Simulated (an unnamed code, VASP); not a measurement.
# Cross-check of BaZrO3 between VASP and the unnamed code

One calculation is typed for both programs; each brings its own data sets and cutoff. How far apart do they land?

Main program and level: unnamed code; plane waves, with VASP 6.6.1 beside it; single point at PBEsol.

## (1) The structure

Symmetry: Pm-3m, No. 221, cubic system. Conventional cell: a = 4.191 Å, b = 4.191 Å, c = 4.191 Å, α = 90.00°, β = 90.00°, γ = 90.00°. Nearest to Ba lie 12 O at 2.96 Å. Nearest to Zr lie 6 O at 2.10 Å. Nearest to O lie 2 Zr at 2.10 Å and 4 Ba at 2.96 Å. Farther neighbours and most contacts between anions are not listed.

Coordinates:

```cif
data_structure
_symmetry_space_group_name_H-M 'Pm-3m'
_symmetry_Int_Tables_number 221
_cell_length_a 4.1913
_cell_length_b 4.1913
_cell_length_c 4.1913
_cell_angle_alpha 90.000
_cell_angle_beta 90.000
_cell_angle_gamma 90.000
_cell_volume 73.63
loop_
_atom_site_label
_atom_site_type_symbol
_atom_site_symmetry_multiplicity
_atom_site_Wyckoff_symbol
_atom_site_fract_x
_atom_site_fract_y
_atom_site_fract_z
_atom_site_occupancy
Ba1 Ba 1 a 0.00000 0.00000 0.00000 1
Zr1 Zr 1 b 0.50000 0.50000 0.50000 1
O1 O 3 c 0.50000 0.50000 0.00000 1
```

## (2) VASP: single point, PBEsol

With cell and atoms fixed, the geometry can't cause a difference; cores, projectors, grids and the points listed under the comparison can.

Lines of VASP's logs that name or quote its potential files are left out.

Contents of INCAR:

```
SYSTEM = BaZrO3
PREC = Accurate
ENCUT = 520
EDIFF = 1E-05
NELM = 100
ISMEAR = 0
SIGMA = 0.05
LREAL = .FALSE.
ALGO = Normal
GGA = PS
NBANDS = 26
LORBIT = 11
LWAVE = .FALSE.
LCHARG = .FALSE.
KPAR = 4
```

Contents of POSCAR:

```
BaZrO3
1.0
    4.1913400000      0.0000000000      0.0000000000
    0.0000000000      4.1913400000      0.0000000000
    0.0000000000      0.0000000000      4.1913400000
Ba Zr O
1 1 3
Direct
    0.0000000000      0.0000000000      0.0000000000
    0.5000000000      0.5000000000      0.5000000000
    0.5000000000      0.5000000000      0.0000000000
    0.5000000000      0.0000000000      0.5000000000
    0.0000000000      0.5000000000      0.5000000000
```

Contents of KPOINTS:

```
Automatic mesh
0
Gamma
6 6 6
0 0 0
```

The projector-augmented-wave data sets are Ba_sv, Zr_sv and O (PBE family, release 64).

The run is started by

```sh
> mpirun -np 4 vasp_std
```

Numbers of over 12 decimals in the logs are rounded to 6 here.

The log of the run:

```text
[banner, memory and clock lines left out]
running    4 mpi-ranks, on    1 nodes
 distrk:  each k-point on    1 cores,    4 groups
 distr:  one band on    1 cores,    1 groups

 POSCAR found type information on POSCAR BaZrO
 POSCAR found :  3 types and       5 ions
|                                                                             |
|               ----> ADVICE to this user running VASP <----                  |
|                                                                             |
|     You enforced a specific xc type in the INCAR file but a different       |
|     [... a line on the potential file left out ...]
|     I HOPE YOU KNOW WHAT YOU ARE DOING!                                     |
|                                                                             |

 LDA part: xc-table for (Slater+PW92), standard interpolation
 POSCAR, INCAR and KPOINTS ok, starting setup
 FFT: planning ... GRIDC
 FFT: planning ... GRID_SOFT
 FFT: planning ... GRID
 WAVECAR not read
 entering main loop
       N       E                     dE             d eps       ncg     rms          rms(c)
DAV:   1     0.320850134988E+03    0.32085E+03   -0.22206E+04  1040   0.152E+03
DAV:   2    -0.294955655578E+02   -0.35035E+03   -0.34236E+03  1292   0.370E+02
DAV:   3    -0.499556435607E+02   -0.20460E+02   -0.20407E+02  1646   0.866E+01
DAV:   4    -0.504921267022E+02   -0.53648E+00   -0.53587E+00  1438   0.112E+01
DAV:   5    -0.505036428165E+02   -0.11516E-01   -0.11515E-01  1484   0.127E+00    0.291E+01
DAV:   6    -0.437756563191E+02    0.67280E+01   -0.37239E+01  1272   0.388E+01    0.134E+01
DAV:   7    -0.436683885743E+02    0.10727E+00   -0.28765E+00  1474   0.953E+00    0.803E+00
DAV:   8    -0.436261151975E+02    0.42273E-01   -0.32925E-01  1324   0.448E+00    0.678E-01
DAV:   9    -0.436220926921E+02    0.40225E-02   -0.54495E-02  1462   0.135E+00    0.497E-01
DAV:  10    -0.436228177715E+02   -0.72508E-03   -0.14399E-02  1400   0.102E+00    0.253E-01
DAV:  11    -0.436224151824E+02    0.40259E-03   -0.21101E-03  1296   0.396E-01    0.290E-02
DAV:  12    -0.436224360779E+02   -0.20896E-04   -0.12508E-04  1410   0.783E-02    0.341E-02
DAV:  13    -0.436224337746E+02    0.23033E-05   -0.91171E-06   874   0.239E-02
   1 F= -.43622434E+02 E0= -.43622434E+02  d E =-.167936E-16
```

OUTCAR, selected parts (step 2):

```text
ion  position               nearest neighbor table
   1  0.000  0.000  0.000-   3 2.96   4 2.96   5 2.96   4 2.96   5 2.96   3 2.96   5 2.96   5 2.96
                             3 2.96   4 2.96   4 2.96   3 2.96   2 3.63   2 3.63   2 3.63   2 3.63
   2  0.500  0.500  0.500-   3 2.10   4 2.10   5 2.10   3 2.10   4 2.10   5 2.10   1 3.63   1 3.63
                             1 3.63   1 3.63   1 3.63   1 3.63   1 3.63   1 3.63
   3  0.500  0.500  0.000-   2 2.10   2 2.10   1 2.96   1 2.96   1 2.96   1 2.96
   4  0.500  0.000  0.500-   2 2.10   2 2.10   1 2.96   1 2.96   1 2.96   1 2.96
   5  0.000  0.500  0.500-   2 2.10   2 2.10   1 2.96   1 2.96   1 2.96   1 2.96

  LATTYP: Found a simple cubic cell.
 ALAT       =     4.1913400000

 Subroutine GETGRP returns: Found 48 space group operations
 (whereof 48 operations were pure point group operations)

The static configuration has the point symmetry O_h .

 Found     20 irreducible k-points:

   k-points           NKPTS =     20   k-points in BZ     NKDIM =     20   number of bands    NBANDS=     26

   dimension x,y,z NGX =    32 NGY =   32 NGZ =   32
   dimension x,y,z NGXF=    64 NGYF=   64 NGZF=   64

   ENCUT  =  520.0 eV  38.22 Ry    6.18 a.u.   7.79  7.79  7.79*2*pi/ulx,y,z

   NELECT =      40.0000    total number of electrons

 k-points in reciprocal lattice and weights: Automatic mesh
   0.00000000  0.00000000  0.00000000       0.005
   0.16666667  0.00000000  0.00000000       0.028
   0.33333333  0.00000000  0.00000000       0.028
   0.50000000  0.00000000  0.00000000       0.014
   0.16666667  0.16666667  0.00000000       0.056
   0.33333333  0.16666667  0.00000000       0.111
   0.50000000  0.16666667  0.00000000       0.056
   0.33333333  0.33333333  0.00000000       0.056
   0.50000000  0.33333333  0.00000000       0.056
[...]
0.50000000  0.50000000  0.33333333       0.028
   0.50000000  0.50000000  0.50000000       0.005

 average (electrostatic) potential at core
       1 -33.4996       2 -77.9281       3 -69.3674       4 -69.3674       5 -69.3674

 E-fermi :   3.9109

 k-point     1 :       0.0000    0.0000    0.0000
  band No.  band energies     occupation
    ...
     16       2.6326      2.00000
     17       2.6326      2.00000
     18       3.4142      2.00000
     19       3.4142      2.00000
     20       3.4142      2.00000
     21       6.7399      0.00000
     22       6.7399      0.00000
     23       6.7399      0.00000
     24       8.1763      0.00000
     25       8.1763      0.00000
    ...

 k-point     2 :       0.1667    0.0000    0.0000
  band No.  band energies     occupation
    ...
     16       2.3783      2.00000
     17       2.4262      2.00000
     18       2.7497      2.00000
     19       3.3269      2.00000
     20       3.3269      2.00000
     21       6.8385      0.00000
     22       7.3614      0.00000
     23       7.3614      0.00000
     24       8.6190      0.00000
     25       8.6317      0.00000
    ...

 k-point     3 :       0.3333    0.0000    0.0000
  band No.  band energies     occupation
    ...
     16       2.0073      2.00000
     17       2.0348      2.00000
     18       2.0702      2.00000
     19       3.2195      2.00000
     20       3.2195      2.00000
     21       7.0636      0.00000
     22       8.6038      0.00000
     23       8.6038      0.00000
     24       9.5163      0.00000
     25       9.6450      0.00000
    ...

  Total       -0.0402154     -0.0402154     -0.0402154      0.0000000      0.0000000     -0.0000000
  in kB       -0.8750732     -0.8750732     -0.8750732      0.0000000      0.0000000     -0.0000000
  external PRESSURE =      -0.8750732 kB  Pullay stress =       0.0000000 kB

  energy-cutoff  :      520.00
  volume of cell :       73.63
      direct lattice vectors                 reciprocal lattice vectors
     4.191340000  0.000000000  0.000000000     0.238587182  0.000000000  0.000000000
     0.000000000  4.191340000  0.000000000     0.000000000  0.238587182  0.000000000
     0.000000000  0.000000000  4.191340000     0.000000000  0.000000000  0.238587182

 POSITION                                       TOTAL-FORCE (eV/Angst)
 -----------------------------------------------------------------------------------
      0.00000      0.00000      0.00000         0.000000      0.000000      0.000000
      2.09567      2.09567      2.09567         0.000000      0.000000      0.000000
      2.09567      2.09567      0.00000         0.000000      0.000000      0.000000
      2.09567      0.00000      2.09567         0.000000      0.000000      0.000000
      0.00000      2.09567      2.09567         0.000000      0.000000      0.000000
 -----------------------------------------------------------------------------------
    total drift:                                0.000000     -0.000000     -0.000000

  FREE ENERGIE OF THE ION-ELECTRON SYSTEM (eV)
  ---------------------------------------------------
  free  energy   TOTEN  =       -43.6224337746 eV

  energy  without entropy=      -43.6224337746  energy(sigma->0) =      -43.62243377

 total charge
# of ion       s       p       d       tot
------------------------------------------
    1        1.997   5.616   0.275   7.888
    2        2.203   6.086   1.445   9.734
    3        1.557   3.465   0.000   5.022
    4        1.557   3.465   0.000   5.022
    5        1.557   3.465   0.000   5.022
--------------------------------------------------
tot          8.870  22.097   1.720  32.688

[... 3 further parts left out ...]
```

The run ends at a pressure of -0.09 GPa.

## (3) the unnamed code: single point, PBEsol

The unnamed code runs on its default PAW (the set named soft_2) files.

The same cell, functional, mesh and smearing now go to the unnamed code, which takes its cutoff from its data sets.

Contents of input.yaml:

```yaml
crystal:
  lattice:
    - [4.19134, 0.0, 0.0]
    - [0.0, 4.19134, 0.0]
    - [0.0, 0.0, 4.19134]
  atoms:
    - { symbol: Ba, position: [0.0, 0.0, 0.0] }
    - { symbol: Zr, position: [0.5, 0.5, 0.5] }
    - { symbol: O, position: [0.5, 0.5, 0.0] }
    - { symbol: O, position: [0.5, 0.0, 0.5] }
    - { symbol: O, position: [0.0, 0.5, 0.5] }
hamiltonian:
  xc: pbesol
  pseudopotentials: { kind: paw }
kpoints:
  mp_grid: { grid: [6, 6, 6] }
scf:
  occupations: { method: gaussian, width: 0.05 }
  n_extra_bands: 5
output:
  forces: true
  stress: true
  eigenvalues: true
```

The run is started by

```sh
> dft run input.yaml --threads 2 --pin off --max-ram 4608MiB --backend cpu --events-out ev --progress --plain --runs-dir out
```

The log of the run:

```text
scf.n_extra_bands = 5 over 20 filled bands (N_el = 40.0): the run solves 25 bands
Engine: dft, aarch64-unknown-linux-gnu
Pseudopotentials: kind: paw
Pseudopotential: Ba, paw, valence charge 10, recommended cutoff 420 eV (normal), Ba.paw
Pseudopotential: Zr, paw, valence charge 12, recommended cutoff 420 eV (normal), Zr.paw
Pseudopotential: O, paw, valence charge 6, recommended cutoff 420 eV (normal), O.paw
Functional definition: PBEsol
  exchange = pbesol_x
  correlation = pbesol_c
Crystal: 5 atoms, lattice volume = 73.631 Å³
Basis set: ecut = 420 eV, 1419 PW (Γ), exchange–correlation on 60×60×60 points (8 copies of the dense FFT grid, shifted against one another)
Bands: 25, of which v1, the nominal top of the filled ones, is band 20 counted from 1 (19 counted from 0)
Symmetry: 48 space group operations
Space group: Pm-3m (ITA 221), of the structure as read, at distance tolerance 4.2e-5 Å
k-points: 20 of 216
Non-local potential: Ba, projectors of the file, l = 0: 3, l = 1: 2, l = 2: 2, l = 3: 2
Non-local potential: Zr, projectors of the file, l = 0: 3, l = 1: 2, l = 2: 2, l = 3: 2
Non-local potential: O, projectors of the file, l = 0: 2, l = 1: 2, l = 2: 1
PAW form: soft (Blöchl's): semilocal exchange-correlation on the pseudo side does not see the compensation charge
PAW frozen core: Ba, regenerated for the run's functional, and the local potential with it (the file was generated under x = pbe(κ = 0.804, μ = 0.219515), c = pbe(β = 0.066725))
PAW frozen core: Zr, regenerated for the run's functional, and the local potential with it (the file was generated under x = pbe(κ = 0.804, μ = 0.219515), c = pbe(β = 0.066725))
PAW frozen core: O, regenerated for the run's functional, and the local potential with it (the file was generated under x = pbe(κ = 0.804, μ = 0.219515), c = pbe(β = 0.066725))
PAW one-centre angular grid: Ba, 194 points (default); XC on 64 Gauss nodes
PAW one-centre angular grid: Zr, 590 points (default); XC on 64 Gauss nodes
PAW one-centre angular grid: O, 110 points (default); XC on 64 Gauss nodes
Initial density: superposition of atomic densities (neutral atoms: chi_scale 0, normalization atom), corrected by the library's trained network
Initial wavefunctions: pseudopotential atomic-orbital guess
Functional: x = pbesol(κ = 0.804, μ = 0.123457), c = pbesol(β = 0.046)
SCF iter   1: F=—  HF=-11683.030122 eV  |F-HF|=—  |Δ(HF+E_count)|=         —  Δρ=1.59e-2  dr2=1.61e-1  ethr=1.77e-3  ⟨swp⟩=7.3  Hψ=2643  notcnv=0
preconditioner: auto → Resta (q_TF=auto, 2.464 Å⁻¹)  ε∞=3.8  [insulator: Δε(μ)=2.919 eV  Ē_g=15.977 eV  σ=0.050 eV  W_gap=1.00  n_scr=18 (ndim 8)  ℏωp=26.7 eV  f_vac=0.000  D(μ)=0.00/eV (n_scr^D=0)  ε∞_Penn≈3.8]
SCF iter   2: F=—  HF=-11682.993438 eV  |F-HF|=—  |Δ(HF+E_count)|=   3.67e-2  Δρ=4.89e-3  dr2=1.18e-2  ethr=4.03e-4  ⟨swp⟩=2.4  Hψ=1020  notcnv=0  defer=19
SCF iter   3: F=—  HF=-11682.990718 eV  |F-HF|=—  |Δ(HF+E_count)|=   2.72e-3  Δρ=1.16e-3  dr2=7.65e-4  ethr=2.96e-5  ⟨swp⟩=2.0  Hψ=817  notcnv=0  defer=20
SCF iter   4: F=—  HF=-11682.990707 eV  |F-HF|=—  |Δ(HF+E_count)|=   1.14e-5  Δρ=1.56e-4  dr2=9.99e-6  ethr=1.91e-6  ⟨swp⟩=2.1  Hψ=830  notcnv=0  defer=20
SCF iter   5: F=—  HF=-11682.990719 eV  |F-HF|=—  |Δ(HF+E_count)|=   1.29e-5  Δρ=4.03e-5  dr2=1.19e-6  ethr=2.50e-8  ⟨swp⟩=2.0  Hψ=878  notcnv=0  defer=20
SCF iter   6: F=-11682.990719 eV  HF=-11682.990719 eV  |F-HF|=7.08e-8  |Δ(HF+E_count)|=   6.92e-8  Δρ=1.01e-5  dr2=6.85e-8  ethr=2.50e-10  ⟨swp⟩=9.1  Hψ=2735  notcnv=0
SCF 1 converged in 6 iterations: F = -11682.990719 eV  dr2 = 6.85e-8
  greatest PAW one-centre occupation: 0.996 electrons in one spin orbital (limit 2), on the Zr atom at site 1 (counted from 0), in its partial waves of l = 0
SCF converged after 6 iterations
Free energy (F): -11682.990719 eV
Harris-Foulkes:  -11682.990719 eV  (|F-HF|=7.08e-8)
Internal energy: -11682.990719 eV  (E = F + TS)
E sigma→0 (E₀):  -11682.990719 eV
Fermi energy:    11.251996 eV
--- Per-component energies (eV) ---
  E_band       = -95.698251
  E_kinetic    = 1030.524243
  E_local      = -1937.371096  (includes V_loc(G=0)·N_el)
  E_nonlocal   = 279.789409
  E_hartree    = 683.170051
  E_xc         = -550.010962
  E_vxc        = -611.810223  (∫ρ·V_xc dr)
  E_paw        = -8495.745721  (= ΣΔE_a)
  E_vpaw       = -223.184056  (= ΣTr[D̂ρ^β])
  E_aug_tail   = 0.007330  (compensation charges beyond the density's cutoff)
  E_ewald      = -2693.776990
  E_core_change = 0.423017  (= ΣΔE_core)
  E_smearing   = -0.000000  (= −TS)
  E_closure    = -0.000000  (closes the sum)
  Σ components = -11682.990719   (vs F -11682.990719, Δ=0.00e0)
--- Forces (eV/Å), atoms counted from 1 ---
  atom   1  Ba    -0.00000000    -0.00000000     0.00000000
  atom   2  Zr     0.00000000    -0.00000000     0.00000000
  atom   3  O      0.00000000    -0.00000000     0.00000000
  atom   4  O      0.00000000    -0.00000000     0.00000000
  atom   5  O      0.00000000    -0.00000000    -0.00000000
  max |Σ_I F_I| component: 1.03e-28 eV/Å
--- Stress (GPa, compression-positive) ---
       -1.230722       0.000000       0.000000
       -0.000000      -1.230722      -0.000000
        0.000000      -0.000000      -1.230722
  P = ⅓ Tr σ = -1.2307 GPa (-12.307 kbar)
--- Band table (eV; the first three rows and the last of 20) ---
  k-point 0: bands = [... 16 lower, 8.6585, 9.4801, 9.4801, 9.4801, 12.8308, 12.8308, 12.8308, 14.3131, ... 1 higher]
  k-point 1: bands = [... 16 lower, 8.4702, 8.8199, 9.3926, 9.3926, 12.9137, 13.4412, 13.4412, 14.7376, ... 1 higher]
  k-point 2: bands = [... 16 lower, 8.1128, 8.1428, 9.2849, 9.2849, 13.0993, 14.6654, 14.6654, 15.6238, ... 1 higher]
  k-point 19: bands = [... 16 lower, 7.1578, 9.6732, 9.6732, 9.6732, 15.6664, 15.6664, 15.6664, 16.6640, ... 1 higher]
```

Run time: 1.6 s. Hardware: 2 threads of Arm Neoverse V2, shared host; peak memory 0.36 GiB.

The run ends at a pressure of -1.23 GPa.

## (4) Comparison

Known differences besides the potentials themselves: the cutoff is 420 eV in the unnamed code and 520 eV in VASP; the unnamed code makes its cores anew for this functional, VASP keeps those of its PBE data sets; VASP leaves aspherical gradient terms in its spheres out (LASPH is not set), the unnamed code keeps them. Total energies have different zeros and are not compared.

Compared:

```csv
quantity,unnamed code,VASP,difference
pressure (GPa),-1.23,-0.09,-1.14
pressure without the unnamed code's Pulay correction (GPa),-1.77,-0.09,-1.68
gap on the k mesh (eV),3.158,3.107,+0.051
```

A gap on the mesh is an upper bound, since the band edges may lie between its points. The unnamed code's pressure holds a Pulay correction of 0.54 GPa; VASP's holds none.

## (5) Further runs

Further runs change the set-up of one program: the unnamed code's method, potentials or start, or VASP's data sets, cutoff or form of LDA. The table gives the unnamed code less VASP for each quantity, since a change that brings one quantity closer may part another.

```csv
run,pressure (GPa),gap on the k mesh (eV),pressure without the unnamed code's Pulay correction (GPa)
as above,-1.1,0.051,-1.7
cores kept as stored,-1.1,0.051,-1.6
The unnamed code's all-electron LAPW method,-1.2,0.048,
The unnamed code's larger PAW set (cutoff 900 eV),-1.2,0.049,
norm-conserving potentials (cutoff 1143 eV),-1.4,0.057,
```

Wall times of the further runs, in the table's order: the unnamed code 1.5 s, the unnamed code 24 s, the unnamed code 6.3 s and the unnamed code 5.1 s, on 2 threads of Arm Neoverse V2, shared host.

## (6) Summary of results

| Property | Result |
| --- | --- |
| difference in pressure (single point, PBEsol) | -1.1 GPa |
| difference in gap on the k mesh (single point, PBEsol) | 0.051 eV |

The difference in pressure is -1.1 GPa (single point, PBEsol), beyond the 1 GPa picked in this series as the mark of a large difference. Single point, PBEsol, norm-conserving potentials (cutoff 1143 eV): the difference in pressure goes from -1.1 to -1.4 GPa. How closely two codes agree says nothing of how well the functional describes the real material.

[Lines on the potential files, build, host, timing and source positions are cut from VASP's logs without a mark.]

[Logs are printed without paths, hosts, clocks, repeated set-up lines and the standing remarks that a program may print on its own settings, such as how far it seeks lower states.]

[Hosts, paths, dates, database ids (printed as entryN), source tags and the programs' standing remarks are cut or masked in the printed files.]
